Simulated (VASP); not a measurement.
Wanted: the native input for a VASP 6.6.1 run.

```
Task                   : single point
Functional             : PBE
Potentials or basis    : VASP PAW PBE potentials, release 64 (Tb, Si)
Cutoff                 : 900 eV
k mesh                 : 17 × 17 × 14
Occupations            : methfessel-paxton, width 0.1 eV
Spin                   : collinear spin, ferromagnetic start
Starting moments       : [6.0, 0.0, 0.0] μB
Further INCAR settings : ADDGRID = False; ALGO = Normal; EDIFF = 1e-08
```

The structure of TbSi2 lies in POSCAR:

```
TbSi2
1.0
    3.8470000000      0.0000000000      0.0000000000
   -1.9235000000      3.3315997284      0.0000000000
    0.0000000000      0.0000000000      4.1460000000
Tb Si
1 2
Direct
    0.0000000000      0.0000000000      0.0000000000
    0.6666666667      0.3333333333      0.5000000000
    0.3333333333      0.6666666667      0.5000000000
```

One way to write it, as run:

INCAR

```
SYSTEM = TbSi2
  PREC = Accurate
  ENCUT = 900
  EDIFF = 1E-8
  ISMEAR = 1
  SIGMA = 0.1
  LREAL = .FALSE.
  LASPH = .TRUE.
  NELM = 100
  ALGO = Normal
  ISIF = 2
  LWAVE = .FALSE.
  LCHARG = .FALSE.
  ISPIN = 2
  MAGMOM = 6 0 0
  LORBIT = 11
  LMAXMIX = 6
  GGA = PE
  ADDGRID = .FALSE.
```

KPOINTS

```
Automatic mesh
0
G
  17 17 14
  0 0 0
```

Potentials or basis: VASP PAW PBE potentials, release 64 (Tb, Si).

Launch:

```console
$ cat potpaw_PBE.64/Tb/POTCAR potpaw_PBE.64/Si/POTCAR > POTCAR
$ mpirun -np 1 vasp_std > vasp.out
```

It gave:

```
Pressure                                              : 9.6 GPa
Band gap on the k mesh                                : none (metal or under the smearing width)
Net moment                                            : 5.53 μB per cell
Site moments                                          : Tb +5.66; Si -0.04 μB
Valence electrons inside the program's atomic spheres : Tb 16.36; Si 1.75
```

Caveat: the magnetic or orbital state may not be the lowest; spin-orbit coupling is left out, which moves the levels of the heavy elements; without U or exact exchange the f levels are misplaced, which can shift volumes.

Run time: 74 min on 1 thread of Intel(R) Xeon(R) Platinum 8488C (Sapphire Rapids), with other jobs on the host, peak memory 1.1 GiB.
